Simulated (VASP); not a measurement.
# KCdF3 (Pm-3m) in VASP: a series of runs

Runs on KCdF3. Level: PBEsol+D4. Tasks: single point.

Everything below comes from runs of VASP 6.6.1. Logs are shortened: lines on timing, memory, paths and dates and some standing lists are left out, and cuts for length are marked.

## 1. The cell of the first run

It takes space group Pm-3m (No. 221, cubic). The conventional cell has a = 4.199 Å, b = 4.199 Å, c = 4.199 Å, α = 90.00°, β = 90.00°, γ = 90.00°. K (site symmetry m-3m) has 12 F at 2.97 Å and 8 Cd at 3.64 Å within 3.9 Å. Within 2.8 Å of Cd (site symmetry m-3m) lie 6 F at 2.10 Å. F (site symmetry 4/mmm) has 2 Cd at 2.10 Å within 2.8 Å.

## 2. Single point, PBEsol+D4

File INCAR:

```
SYSTEM = KCdF3
PREC     = Accurate       ! precision mode
ENCUT    = 520            ! plane-wave cutoff, eV
EDIFF    = 1E-6           ! SCF threshold, eV
ISMEAR   = 0              ! smearing method
SIGMA    = 0.01           ! smearing width, eV
LREAL    = .False.        ! projectors in reciprocal space
LASPH    = .True.         ! aspherical terms in the spheres
NELM     = 60             ! most SCF steps
ALGO     = Normal         ! electronic algorithm
ISIF     = 2              ! what is computed and relaxed
LWAVE    = .False.        ! write WAVECAR
LCHARG   = .False.        ! write CHGCAR
GGA      = PS             ! functional
IVDW     = 13             ! dispersion correction
NBANDS   = 29             ! bands
```

File KPOINTS:

```
regular mesh
0
Gamma
  4 4 4
  0 0 0
```

File POSCAR:

```
KCdF3
1.0
    4.1992856692      0.0000000000      0.0000000000
    0.0000000000      4.1992856692      0.0000000000
    0.0000000000      0.0000000000      4.1992856692
K Cd F
1 1 3
Direct
    0.0000000000      0.0000000000      0.0000000000
    0.5000000000      0.5000000000      0.5000000000
    0.0000000000      0.5000000000      0.5000000000
    0.5000000000      0.0000000000      0.5000000000
    0.5000000000      0.5000000000      0.0000000000
```

Potentials or basis: VASP PAW PBE potentials, release 64 (K_sv, Cd, F).

Command:

```
cat potpaw_PBE.64/K_sv/POTCAR potpaw_PBE.64/Cd/POTCAR potpaw_PBE.64/F/POTCAR > POTCAR
mpirun -np 1 vasp_std > vasp.out
```

OUTCAR:

```text
SYSTEM = KCdF3
   PREC = Accurate
   ENCUT = 520
   EDIFF = 1E-6
   ISMEAR = 0
   LREAL = .False.
   LASPH = .True.
   NELM = 60
   ISIF = 2
   GGA = PS
   IVDW = 13

 ion  position               nearest neighbor table
   1  0.000  0.000  0.000-   2 3.64   2 3.64   2 3.64   2 3.64   2 3.64   2 3.64   2 3.64   2 3.64

   2  0.500  0.500  0.500-   3 2.10   4 2.10   5 2.10   5 2.10   4 2.10   3 2.10   1 3.64   1 3.64
                             1 3.64   1 3.64   1 3.64   1 3.64   1 3.64   1 3.64
   3  0.000  0.500  0.500-   2 2.10   2 2.10
   4  0.500  0.000  0.500-   2 2.10   2 2.10
   5  0.500  0.500  0.000-   2 2.10   2 2.10

  LATTYP: Found a simple cubic cell.
 ALAT       =     4.1992856692

  Lattice vectors:

 A1 = (   4.1992856692,   0.0000000000,   0.0000000000)
 A2 = (   0.0000000000,   4.1992856692,   0.0000000000)
 A3 = (   0.0000000000,   0.0000000000,   4.1992856692)

Analysis of symmetry for initial positions (statically):
=====================================================================
 Subroutine PRICEL returns:
 Original cell was already a primitive cell.

 Routine SETGRP: Setting up the symmetry group for a
 simple cubic supercell.

 Subroutine GETGRP returns: Found 48 space group operations
 (whereof 48 operations were pure point group operations)
 out of a pool of 48 trial point group operations.

The static configuration has the point symmetry O_h .

Analysis of symmetry for dynamics (positions and initial velocities):
=====================================================================
 Subroutine PRICEL returns:
 Original cell was already a primitive cell.

 Routine SETGRP: Setting up the symmetry group for a
 simple cubic supercell.

 Subroutine GETGRP returns: Found 48 space group operations
 (whereof 48 operations were pure point group operations)
 out of a pool of 48 trial point group operations.

The dynamic configuration has the point symmetry O_h .

 Subroutine INISYM returns: Found 48 space group operations
 (whereof 48 operations are pure point group operations),
 and found     1 'primitive' translations

----------------------------------------------------------------------------------------

                                     Primitive cell

  volume of cell :      74.0502

  direct lattice vectors                    reciprocal lattice vectors
     4.199285669  0.000000000  0.000000000     0.238135740  0.000000000  0.000000000
     0.000000000  4.199285669  0.000000000     0.000000000  0.238135740  0.000000000
     0.000000000  0.000000000  4.199285669     0.000000000  0.000000000  0.238135740

  length of vectors
     4.199285669  4.199285669  4.199285669     0.238135740  0.238135740  0.238135740

  position of ions in fractional coordinates (direct lattice)
     0.000000000  0.000000000  0.000000000
     0.500000000  0.500000000  0.500000000
     0.000000000  0.500000000  0.500000000
     0.500000000  0.000000000  0.500000000
     0.500000000  0.500000000  0.000000000

  ion indices of the primitive-cell ions
   primitive index   ion index
                 1           1
                 2           2
                 3           3
                 4           4
                 5           5

----------------------------------------------------------------------------------------

 KPOINTS: regular mesh

Automatic generation of k-mesh.
 Grid dimensions read from file:
 generate k-points for:    4    4    4

 Generating k-lattice:

  Cartesian coordinates                     Fractional coordinates (reciprocal lattice)
     0.059533935  0.000000000  0.000000000     0.250000000  0.000000000  0.000000000
     0.000000000  0.059533935  0.000000000     0.000000000  0.250000000  0.000000000
     0.000000000  0.000000000  0.059533935     0.000000000  0.000000000  0.250000000

  Length of vectors
     0.059533935  0.059533935  0.059533935

  Shift w.r.t. Gamma in fractional coordinates (k-lattice)
     0.000000000  0.000000000  0.000000000

 Subroutine IBZKPT returns following result:
 ===========================================

 Found     10 irreducible k-points:

 Following reciprocal coordinates:
            Coordinates               Weight
  0.000000  0.000000  0.000000      1.000000
  0.250000  0.000000  0.000000      6.000000
  0.500000  0.000000  0.000000      3.000000
  0.250000  0.250000  0.000000     12.000000
  0.500000  0.250000  0.000000     12.000000
  0.500000  0.500000  0.000000      3.000000
  0.250000  0.250000  0.250000      8.000000
  0.500000  0.250000  0.250000     12.000000
  0.500000  0.500000  0.250000      6.000000
  0.500000  0.500000  0.500000      1.000000
   k-points           NKPTS =     10   k-points in BZ     NKDIM =     10   number of bands    NBANDS=     29
   number of dos      NEDOS =    301   number of ions     NIONS =      5
   total plane-waves  NPLWV =  32768
   dimension x,y,z NGX =    32 NGY =   32 NGZ =   32
   dimension x,y,z NGXF=    64 NGYF=   64 NGZF=   64
   ions per type =               1   1   3
   NGX,Y,Z   is equivalent  to a cutoff of  12.67, 12.67, 12.67 a.u.
   NGXF,Y,Z  is equivalent  to a cutoff of  25.34, 25.34, 25.34 a.u.
 SYSTEM =  KCdF3
   PREC   = accura    normal or accurate (medium, high low for compatibility)
   ISTART =      0    job   : 0-new  1-cont  2-samecut
   ICHARG =      2    charge: 1-file 2-atom 10-const
   ISPIN  =      1    spin polarized calculation?
   LNONCOLLINEAR =      F non collinear calculations
   LSORBIT =      F    spin-orbit coupling
   LASPH  =      T    aspherical Exc in radial PAW
   ENCUT  =  520.0 eV  38.22 Ry    6.18 a.u.   7.81  7.81  7.81*2*pi/ulx,y,z
   NELM   =     60;   NELMIN=  2; NELMDL= -5     # of ELM steps
   EDIFF  = 0.1E-05   stopping-criterion for ELM
   LREAL  =      F    real-space projection
   EDIFFG = 0.1E-04   stopping-criterion for IOM
   NSW    =      0    number of steps for IOM
   IBRION =     -1    ionic relax: 0-MD 1-quasi-New 2-CG
   NFREE  =      0    steps in history (QN), initial steepest desc. (CG)
   ISIF   =      2    stress and relaxation
   ISYM   =      2    0-nonsym 1-usesym 2-fastsym
   POTIM  = 0.5000    time-step for ionic-motion
   TEBEG  =    0.0;   TEEND  =   0.0 temperature during run
   PSTRESS=    0.0 pullay stress
   NELECT =      42.0000    total number of electrons
   NUPDOWN=      -1.0000    fix difference up-down
   EMIN   =  10.00;   EMAX   =-10.00  energy-range for DOS
   EFERMI =   0.00;   METHOD = LEGACY
   ISMEAR =     0;   SIGMA  =   0.01  broadening in eV -4-tet -1-fermi 0-gaus
   EFERMI_NEDOS =   21; number of points for ismear=-14 and -15
   IALGO  =     38    algorithm
   IMIX   =      4    mixing-type and parameters
     AMIX     =   0.40;   BMIX     =  1.00
     AMIX_MAG =   1.60;   BMIX_MAG =  1.00
  volume/ion in A,a.u.               =      14.81        99.94
  Fermi-wavevector in a.u.,A,eV,Ry     =   1.355135  2.560834 24.985608  1.836390
  Thomas-Fermi vector in A             =   2.482248
   LORBIT       =      0    0 simple, 1 ext, 2 COOP (PROOUT), +10 PAW based schemes
   GGA     = PS    functional components
   LHFCALC =     F    Hartree Fock is set to
   AEXX    =    0.0000 exact exchange contribution
   IVDW    =    13    specifies the selected vdW correction
   LEPSILON=     F    determine dielectric tensor
   LRPA    =     F    only Hartree local field effects (RPA)
 non-spin polarized calculation
 Gauss-broadening in eV      SIGMA  =   0.01
  energy-cutoff  :      520.00
  volume of cell :       74.05
 maximum number of plane-waves:      2012
 NGX is ok and might be reduce to    32
   NGX = 15   NGY = 15   NGZ = 15

 number of electron      41.9999984 magnetization

 Free energy of the ion-electron system (eV)
  ---------------------------------------------------
  ext. energy  EPLUGINS =         0.00000000
  ---------------------------------------------------
  free energy    TOTEN  =       -19.77666646 eV

  energy without entropy =      -19.77666646  energy(sigma->0) =      -19.77666646

 E-fermi :  -0.0612     XC(G=0):  -9.8935

 val. band max:       -0.2106216115   @ k =   0.5000   0.5000   0.5000
 cond. band min:       2.7128536824   @ k =   0.0000   0.0000   0.0000
 fundamental gap:      2.9234752939
 Fermi energy:        -0.0612401119

 k-point     1 :       0.0000    0.0000    0.0000
  band No.  band energies     occupation
      1     -28.2742      2.00000
      2     -22.2456      2.00000
      3     -21.8351      2.00000
      4     -21.8351      2.00000
      5     -11.8163      2.00000
      6     -11.8163      2.00000
[... 21 lines left out ...]
     28       9.6361      0.00000
     29      12.3054      0.00000

 k-point     2 :       0.2500    0.0000    0.0000
  band No.  band energies     occupation
      1     -28.2681      2.00000
      2     -22.1884      2.00000
      3     -21.8369      2.00000
      4     -21.8336      2.00000
      5     -11.8236      2.00000
      6     -11.8037      2.00000
[... 21 lines left out ...]
     28       9.7060      0.00000
     29      12.2109      0.00000

 k-point     3 :       0.5000    0.0000    0.0000
  band No.  band energies     occupation
      1     -28.2620      2.00000
      2     -22.1346      2.00000
      3     -21.8332      2.00000
      4     -21.8311      2.00000
      5     -11.8306      2.00000
      6     -11.7911      2.00000
[... 21 lines left out ...]
     28      10.8690      0.00000
     29      10.9671      0.00000

 k-point     4 :       0.2500    0.2500    0.0000
  band No.  band energies     occupation
      1     -28.2627      2.00000
      2     -22.1234      2.00000
      3     -21.8386      2.00000
      4     -21.8326      2.00000
      5     -11.8443      2.00000
      6     -11.8116      2.00000
[... 149 lines left out ...]
     28      10.4229      0.00000
     29      10.9157      0.00000

 k-point     9 :       0.5000    0.5000    0.2500
  band No.  band energies     occupation
      1     -28.2493      2.00000
      2     -21.9037      2.00000
      3     -21.8354      2.00000
      4     -21.8354      2.00000
      5     -11.9050      2.00000
      6     -11.9050      2.00000
[... 21 lines left out ...]
     28      10.6715      0.00000
     29      10.6715      0.00000

 k-point    10 :       0.5000    0.5000    0.5000
  band No.  band energies     occupation
      1     -28.2459      2.00000
      2     -21.8299      2.00000
      3     -21.8299      2.00000
      4     -21.8299      2.00000
      5     -11.9370      2.00000
      6     -11.9370      2.00000
[... 21 lines left out ...]
     28      11.2485      0.00000
     29      11.3198      0.00000

------------------------ aborting loop because EDIFF is reached ----------------------------------------

  DFT-D4 for vdW energy calculation

  Edisp (eV):   -0.36207

  FORCE on cell =-STRESS in cart. coord.  units (eV):
  Direction    XX          YY          ZZ          XY          YZ          ZX
  --------------------------------------------------------------------------------------
  -------------------------------------------------------------------------------------
  Total       5.28265     5.28265     5.28265     0.00000     0.00000    -0.00000
  in kB     114.29739   114.29739   114.29739     0.00000     0.00000    -0.00000
  external pressure =      114.30 kB  Pullay stress =        0.00 kB

 VOLUME and BASIS-vectors are now :
 -----------------------------------------------------------------------------
  energy-cutoff  :      520.00
  volume of cell :       74.05
      direct lattice vectors                 reciprocal lattice vectors
     4.199285669  0.000000000  0.000000000     0.238135740  0.000000000  0.000000000
     0.000000000  4.199285669  0.000000000     0.000000000  0.238135740  0.000000000
     0.000000000  0.000000000  4.199285669     0.000000000  0.000000000  0.238135740

 POSITION                                       TOTAL-FORCE (eV/Angst)
 -----------------------------------------------------------------------------------
      0.00000      0.00000      0.00000         0.000000      0.000000      0.000000
      2.09964      2.09964      2.09964         0.000000      0.000000      0.000000
      0.00000      2.09964      2.09964         0.000000      0.000000      0.000000
      2.09964      0.00000      2.09964         0.000000      0.000000      0.000000
      2.09964      2.09964      0.00000         0.000000      0.000000      0.000000
 -----------------------------------------------------------------------------------
    total drift:                                0.000000     -0.000000     -0.000000

  FREE ENERGIE OF THE ION-ELECTRON SYSTEM (eV)
  ---------------------------------------------------
  free  energy   TOTEN  =       -20.1387326950 eV

  energy  without entropy=      -20.1387326950  energy(sigma->0) =      -20.13873269
```

It took 46 s on 1 thread of Intel Xeon 8259CL, shared host; peak memory 0.18 GiB.

What came out:

| Property | Result |
| --- | --- |
| Free energy | -20.1387 eV |
| Pressure | 11.4 GPa |
| Band gap on the k mesh | 2.92 eV, indirect (least direct gap 5.59 eV) |
| Dispersion energy per atom | -0.072 eV |

Caveat: the PAW data sets were made with another functional, which shifts forces and pressure a little.

## 3. Single point, PBEsol+D4

This run uses another cell than the first one, of 15.48 Å³/atom, 1.045 times its volume.

File INCAR:

```
SYSTEM = KCdF3
ALGO = Normal
EDIFF = 1E-6
ENCUT = 520
GGA = PS
ISIF = 2
ISMEAR = 0
IVDW = 13
LASPH = .True.
LCHARG = .True.
LELF = .True.
LREAL = .False.
LVHAR = .True.
LWAVE = .False.
NBANDS = 29
NELM = 60
PREC = Accurate
SIGMA = 0.01
```

File KPOINTS:

```
k-points
0
Gamma
  4 4 4
  0 0 0
```

POSCAR, as its differences from that of step 2:

```diff
@@ -2,5 +2,5 @@
 1.0
-    4.1992856692      0.0000000000      0.0000000000
-    0.0000000000      4.1992856692      0.0000000000
-    0.0000000000      0.0000000000      4.1992856692
+    4.2619708163      0.0000000000      0.0000000000
+    0.0000000000      4.2619708163      0.0000000000
+    0.0000000000      0.0000000000      4.2619708163
 K Cd F
```

Potentials or basis: VASP PAW PBE potentials, release 64 (K_sv, Cd, F).

Command:

```
cat potpaw_PBE.64/K_sv/POTCAR potpaw_PBE.64/Cd/POTCAR potpaw_PBE.64/F/POTCAR > POTCAR
mpirun -np 1 vasp_std > vasp.out
```

It took 71 s on 1 thread of Intel Xeon 8259CL, shared host; peak memory 0.18 GiB.

Results (log left out):

```yaml
Free_energy: -20.3333 eV
Pressure: 6.7 GPa
Band_gap_on_the_k_mesh: 2.94 eV, indirect (least direct gap 5.27 eV)
Dispersion_energy_per_atom: -0.069 eV
```

Levels at points of the mesh, in eV from the valence-band top:
| k point | band 17 | band 18 | band 19 | band 20 | band 21 | band 22 | band 23 | band 24 | band 25 | band 26 |
| --- | --- | --- | --- | --- | --- | --- | --- | --- | --- | --- |
| (0.00, 0.00, 0.00) | -2.44 | -2.44 | -2.33 | -2.33 | -2.33 | 2.94 | 7.76 | 7.76 | 8.73 | 10.02 |
| (0.50, 0.00, 0.00) | -2.43 | -2.43 | -2.10 | -2.10 | -1.87 | 5.74 | 6.76 | 8.57 | 9.78 | 9.78 |
| (0.50, 0.50, 0.00) | -2.46 | -2.16 | -2.16 | -1.97 | 0.00 | 7.06 | 8.63 | 8.63 | 8.70 | 10.23 |
| (0.50, 0.50, 0.50) | -1.96 | -1.96 | -1.96 | 0.00 | 0.00 | 7.41 | 7.41 | 7.41 | 9.30 | 10.20 |

Caveat: the PAW data sets were made with another functional, which shifts forces and pressure a little. A k mesh can miss the band edges.

## 4. Single point, PBEsol+D4

This run uses another cell than the first one, of 16.16 Å³/atom, 1.091 times its volume.

File INCAR:

```
SYSTEM = KCdF3
PREC = Accurate
ENCUT = 520
EDIFF = 1E-6
ISMEAR = 0
SIGMA = 0.01
LREAL = .FALSE.
LASPH = .TRUE.
NELM = 100
ALGO = Normal
ISIF = 2
LWAVE = .FALSE.
LCHARG = .FALSE.
GGA = PS
IVDW = 13
NBANDS = 29
```

File KPOINTS:

```
Automatic mesh
0
G
  4 4 4
  0 0 0
```

POSCAR, as its differences from that of step 3:

```diff
@@ -2,5 +2,5 @@
 1.0
-    4.2619708163      0.0000000000      0.0000000000
-    0.0000000000      4.2619708163      0.0000000000
-    0.0000000000      0.0000000000      4.2619708163
+    4.3228643408      0.0000000000      0.0000000000
+    0.0000000000      4.3228643408      0.0000000000
+    0.0000000000      0.0000000000      4.3228643408
 K Cd F
```

Potentials or basis: VASP PAW PBE potentials, release 64 (K_sv, Cd, F).

Command:

```
cat potpaw_PBE.64/K_sv/POTCAR potpaw_PBE.64/Cd/POTCAR potpaw_PBE.64/F/POTCAR > POTCAR
mpirun -np 1 vasp_std > vasp.out
```

OUTCAR:

```text
SYSTEM = KCdF3
   PREC = Accurate
   ENCUT = 520
   EDIFF = 1E-6
   ISMEAR = 0
   LREAL = .FALSE.
   LASPH = .TRUE.
   NELM = 100
   ISIF = 2
   GGA = PS
   IVDW = 13

 ion  position               nearest neighbor table
   1  0.000  0.000  0.000-   2 3.74   2 3.74   2 3.74   2 3.74   2 3.74   2 3.74   2 3.74   2 3.74

   2  0.500  0.500  0.500-   3 2.16   4 2.16   5 2.16   5 2.16   4 2.16   3 2.16   1 3.74   1 3.74
                             1 3.74   1 3.74   1 3.74   1 3.74   1 3.74   1 3.74
   3  0.000  0.500  0.500-   2 2.16   2 2.16
[... 513 lines left out ...]
  -------------------------------------------------------------------------------------
  Total       1.50986     1.50986     1.50986    -0.00000     0.00000    -0.00000
  in kB      29.94555    29.94555    29.94555    -0.00000     0.00000    -0.00000
  external pressure =       29.95 kB  Pullay stress =        0.00 kB

 VOLUME and BASIS-vectors are now :
 -----------------------------------------------------------------------------
  energy-cutoff  :      520.00
  volume of cell :       80.78
      direct lattice vectors                 reciprocal lattice vectors
     4.322864341  0.000000000  0.000000000     0.231328101  0.000000000  0.000000000
     0.000000000  4.322864341  0.000000000     0.000000000  0.231328101  0.000000000
     0.000000000  0.000000000  4.322864341     0.000000000  0.000000000  0.231328101

 POSITION                                       TOTAL-FORCE (eV/Angst)
 -----------------------------------------------------------------------------------
      0.00000      0.00000      0.00000         0.000000      0.000000      0.000000
      2.16143      2.16143      2.16143         0.000000      0.000000      0.000000
      0.00000      2.16143      2.16143         0.000000      0.000000      0.000000
      2.16143      0.00000      2.16143         0.000000      0.000000      0.000000
      2.16143      2.16143      0.00000         0.000000      0.000000      0.000000
 -----------------------------------------------------------------------------------
    total drift:                                0.000000     -0.000000     -0.000000

  FREE ENERGIE OF THE ION-ELECTRON SYSTEM (eV)
  ---------------------------------------------------
  free  energy   TOTEN  =       -20.4392704110 eV

  energy  without entropy=      -20.4392704110  energy(sigma->0) =      -20.43927041
```

It took 67 s on 1 thread of Intel Xeon 8259CL, shared host; peak memory 0.18 GiB.

Results:

```
Free energy                : -20.4393 eV
Pressure                   : 3.0 GPa
Band gap on the k mesh     : 2.94 eV, indirect (least direct gap 4.98 eV)
Dispersion energy per atom : -0.066 eV
```

Caveat: the PAW data sets were made with another functional, which shifts forces and pressure a little. A k mesh can miss the band edges.

## 5. Overview

| cell | gap on the mesh (eV) | pressure (GPa) |
| --- | --- | --- |
| a = 4.199 Å, 5 atoms | 2.92 | 11.4 |
| a = 4.262 Å, 5 atoms | 2.94 | 6.7 |
| a = 4.323 Å, 5 atoms | 2.94 | 3.0 |

Alike in all rows: task single point; level PBEsol+D4; potentials or basis VASP PAW PBE potentials, release 64 (K_sv, Cd, F); no spin polarisation; k mesh 4 × 4 × 4; cutoff (eV) 520; smearing gaussian 0.01 eV.

Caveats: the PAW data sets were made with another functional, which shifts forces and pressure a little.

Total energies depend on the potentials used, so only differences within one code and one set of settings carry meaning.
